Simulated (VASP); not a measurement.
# Li (Im-3m) in VASP: further runs

Runs on Li. Level: PBE. Tasks: single point.

Everything below comes from runs of VASP 6.6.1. Logs are shortened: lines on timing, memory, paths and dates and some standing lists are left out, and cuts for length are marked.

## 1. The crystal as given

Symmetry: Im-3m, No. 229, cubic system. Conventional cell: a = 3.500 Å, b = 3.500 Å, c = 3.500 Å, α = 90.00°, β = 90.00°, γ = 90.00°. Li (site symmetry m-3m) has 8 Li at 3.03 Å as nearest neighbours.

## 2. Single point, PBE

Contents of INCAR:

```
SYSTEM = Li
  PREC = Accurate
  ENCUT = 520
  EDIFF = 1E-6
  ISMEAR = 0
  SIGMA = 0.15
  LREAL = .FALSE.
  LASPH = .TRUE.
  NELM = 80
  ALGO = Fast
  ISIF = 2
  LWAVE = .FALSE.
  LCHARG = .FALSE.
  GGA = PE
  NBANDS = 8
```

Contents of KPOINTS:

```
regular mesh
0
G
  20 20 20
  0 0 0
```

Contents of POSCAR:

```
Li
1.0
   -1.7500000000      1.7500000000      1.7500000000
    1.7500000000     -1.7500000000      1.7500000000
    1.7500000000      1.7500000000     -1.7500000000
Li
1
Direct
    0.0000000000      0.0000000000      0.0000000000
```

Potentials or basis: VASP PAW PBE potentials, release 64 (Li_sv).

On the command line:

```sh
> cat potpaw_PBE.64/Li_sv/POTCAR > POTCAR
> mpirun -np 1 vasp_std > vasp.out
```

OUTCAR:

```text
SYSTEM = Li
   PREC = Accurate
   ENCUT = 520
   EDIFF = 1E-6
   ISMEAR = 0
   LREAL = .FALSE.
   LASPH = .TRUE.
   NELM = 80
   ISIF = 2
   GGA = PE

 ion  position               nearest neighbor table
   1  0.000  0.000  0.000-

  LATTYP: Found a body centered cubic cell.
 ALAT       =     3.5000000000

  Lattice vectors:

 A1 = (  -1.7500000000,   1.7500000000,   1.7500000000)
 A2 = (   1.7500000000,  -1.7500000000,   1.7500000000)
 A3 = (   1.7500000000,   1.7500000000,  -1.7500000000)

Analysis of symmetry for initial positions (statically):
=====================================================================
 Subroutine PRICEL returns:
 Original cell was already a primitive cell.

 Routine SETGRP: Setting up the symmetry group for a
 body centered cubic supercell.

 Subroutine GETGRP returns: Found 48 space group operations
 (whereof 48 operations were pure point group operations)
 out of a pool of 48 trial point group operations.

The static configuration has the point symmetry O_h .

Analysis of symmetry for dynamics (positions and initial velocities):
=====================================================================
 Subroutine PRICEL returns:
 Original cell was already a primitive cell.

 Routine SETGRP: Setting up the symmetry group for a
 body centered cubic supercell.

 Subroutine GETGRP returns: Found 48 space group operations
 (whereof 48 operations were pure point group operations)
 out of a pool of 48 trial point group operations.

The dynamic configuration has the point symmetry O_h .

 Subroutine INISYM returns: Found 48 space group operations
 (whereof 48 operations are pure point group operations),
 and found     1 'primitive' translations

----------------------------------------------------------------------------------------

                                     Primitive cell

  volume of cell :      21.4375

  direct lattice vectors                    reciprocal lattice vectors
    -1.750000000  1.750000000  1.750000000     0.000000000  0.285714286  0.285714286
     1.750000000 -1.750000000  1.750000000     0.285714286  0.000000000  0.285714286
     1.750000000  1.750000000 -1.750000000     0.285714286  0.285714286  0.000000000

  length of vectors
     3.031088913  3.031088913  3.031088913     0.404061018  0.404061018  0.404061018

  position of ions in fractional coordinates (direct lattice)
     0.000000000  0.000000000  0.000000000

  ion indices of the primitive-cell ions
[... 72 lines left out ...]
   ENCUT  =  520.0 eV  38.22 Ry    6.18 a.u.   5.64  5.64  5.64*2*pi/ulx,y,z
   NELM   =     80;   NELMIN=  2; NELMDL= -5     # of ELM steps
   EDIFF  = 0.1E-05   stopping-criterion for ELM
   LREAL  =      F    real-space projection
   EDIFFG = 0.1E-04   stopping-criterion for IOM
   NSW    =      0    number of steps for IOM
   IBRION =     -1    ionic relax: 0-MD 1-quasi-New 2-CG
   NFREE  =      0    steps in history (QN), initial steepest desc. (CG)
   ISIF   =      2    stress and relaxation
   ISYM   =      2    0-nonsym 1-usesym 2-fastsym
   POTIM  = 0.5000    time-step for ionic-motion
   TEBEG  =    0.0;   TEEND  =   0.0 temperature during run
   PSTRESS=    0.0 pullay stress
   NELECT =       3.0000    total number of electrons
   NUPDOWN=      -1.0000    fix difference up-down
   EMIN   =  10.00;   EMAX   =-10.00  energy-range for DOS
   EFERMI =   0.00;   METHOD = LEGACY
   ISMEAR =     0;   SIGMA  =   0.15  broadening in eV -4-tet -1-fermi 0-gaus
   EFERMI_NEDOS =   21; number of points for ismear=-14 and -15
   IALGO  =     68    algorithm
   IMIX   =      4    mixing-type and parameters
     AMIX     =   0.40;   BMIX     =  1.00
     AMIX_MAG =   1.60;   BMIX_MAG =  1.00
  volume/ion in A,a.u.               =      21.44       144.67
  Fermi-wavevector in a.u.,A,eV,Ry     =   0.849944  1.606162  9.828924  0.722406
  Thomas-Fermi vector in A             =   1.965845
   LORBIT       =      0    0 simple, 1 ext, 2 COOP (PROOUT), +10 PAW based schemes
   GGA     = PE    functional components
   LHFCALC =     F    Hartree Fock is set to
   AEXX    =    0.0000 exact exchange contribution
   IVDW    =     0    specifies the selected vdW correction
   LEPSILON=     F    determine dielectric tensor
   LRPA    =     F    only Hartree local field effects (RPA)
 non-spin polarized calculation
 RMM-DIIS sequential band-by-band and
 Gauss-broadening in eV      SIGMA  =   0.15
  energy-cutoff  :      520.00
  volume of cell :       21.44
 maximum number of plane-waves:       603
   NGX = 11   NGY = 11   NGZ = 11

 number of electron       2.9999990 magnetization

 Free energy of the ion-electron system (eV)
  ---------------------------------------------------
  ext. energy  EPLUGINS =         0.00000000
  ---------------------------------------------------
  free energy    TOTEN  =        -1.90502915 eV

  energy without entropy =       -1.89958700  energy(sigma->0) =       -1.90230808

 E-fermi :   0.4814     XC(G=0):  -6.9093

 val. band max:        0.4810720969   @ k =  -0.3500   0.3500   0.2500
 cond. band min:       0.5039106750   @ k =  -0.4500   0.4500   0.0500
 fundamental gap:      0.0228385781
 Fermi energy:         0.4814448366

 k-point     1 :       0.0000    0.0000    0.0000
  band No.  band energies     occupation
      1     -46.1526      2.00000
      2      -3.0140      2.00000
      3      14.5024      0.00000
      4      14.5024      0.00000
      5      14.5024      0.00000
      6      19.1608      0.00000
      7      19.1609      0.00000
      8      19.1609      0.00000
[... 243 lines left out ...]
 k-point    24 :       0.2500    0.1000    0.0000
  band No.  band energies     occupation
      1     -46.1418      2.00000
      2      -1.2093      2.00000
      3       7.4352      0.00000
      4      10.3194      0.00000
      5      11.8186      0.00000
      6      16.1137      0.00000
      7      16.8061      0.00000
      8      19.9846      0.00000

 [... further k-points ...]
[... 5 lines left out ...]
  --------------------------------------------------------------------------------------
  -------------------------------------------------------------------------------------
  Total       -0.1051944     -0.1051944     -0.1051944      0.0000000      0.0000000     -0.0000000
  in kB       -7.8619247     -7.8619247     -7.8619247      0.0000000      0.0000000     -0.0000000
  external PRESSURE =      -7.8619247 kB  Pullay stress =       0.0000000 kB

 VOLUME and BASIS-vectors are now :
 -----------------------------------------------------------------------------
  energy-cutoff  :      520.00
  volume of cell :       21.44
      direct lattice vectors                 reciprocal lattice vectors
    -1.750000000  1.750000000  1.750000000     0.000000000  0.285714286  0.285714286
     1.750000000 -1.750000000  1.750000000     0.285714286  0.000000000  0.285714286
     1.750000000  1.750000000 -1.750000000     0.285714286  0.285714286  0.000000000

 POSITION                                       TOTAL-FORCE (eV/Angst)
 -----------------------------------------------------------------------------------
      0.00000      0.00000      0.00000        -0.000000      0.000000     -0.000000
 -----------------------------------------------------------------------------------
    total drift:                               -0.000000     -0.000000      0.000000

  FREE ENERGIE OF THE ION-ELECTRON SYSTEM (eV)
  ---------------------------------------------------
  free  energy   TOTEN  =        -1.9050291534 eV

  energy  without entropy=       -1.8995870038  energy(sigma->0) =       -1.90230808
```

Run time: 62 s. Hardware: 1 thread of AMD EPYC 7R43 (Zen 3), shared host; peak memory 0.12 GiB.

What came out:

```yaml
Free_energy: -1.9050 eV
Band_gap_on_the_k_mesh: none (metal or under the smearing width)
```

Levels at points of the mesh, in eV from the Fermi level:
```csv
k point,band 1,band 2,band 3,band 4,band 5
"(0.00, 0.00, 0.00)",-46.63,-3.50,14.02,14.02,14.02
"(0.50, 0.00, 0.00)",-46.62,0.25,3.07,9.96,11.39
"(0.50, 0.50, 0.50)",-46.61,5.31,5.31,5.31,7.52
```

Caveat: the cutoff is under 1.25 times the usual one of these potentials, so pressure, stress and relaxed cells hold a basis-set (Pulay) error.

## 3. Single point, PBE

Contents of INCAR:

```
SYSTEM = Li
  PREC = Accurate
  ENCUT = 520
  EDIFF = 1E-6
  ISMEAR = 0
  SIGMA = 0.15
  LREAL = .False.
  LASPH = .True.
  NELM = 80
  ALGO = Normal
  ISIF = 2
  LWAVE = .False.
  LCHARG = .False.
  GGA = PE
  NBANDS = 8
```

Contents of KPOINTS:

```
Automatic mesh
0
Gamma
  22 22 22
  0 0 0
```

POSCAR is that of step 2.

Potentials or basis: VASP PAW PBE potentials, release 64 (Li_sv).

On the command line:

```sh
> cat potpaw_PBE.64/Li_sv/POTCAR > POTCAR
> mpirun -np 1 vasp_std > vasp.out
```

It took 44 s on 1 thread of AMD EPYC 7R43 (Zen 3), shared host; peak memory 0.12 GiB.

Results (log left out):

```yaml
Free_energy: -1.9050 eV
Band_gap_on_the_k_mesh: none (metal or under the smearing width)
```

Levels at points of the mesh, in eV from the Fermi level:
```csv
k point,band 1,band 2,band 3,band 4
"(0.00, 0.00, 0.00)",-46.63,-3.50,14.02,14.02
"(0.50, 0.00, 0.00)",-46.62,0.25,3.07,9.96
"(0.50, 0.50, 0.50)",-46.61,5.31,5.31,5.31
```

Caveat: the cutoff is under 1.25 times the usual one of these potentials, so pressure, stress and relaxed cells hold a basis-set (Pulay) error.
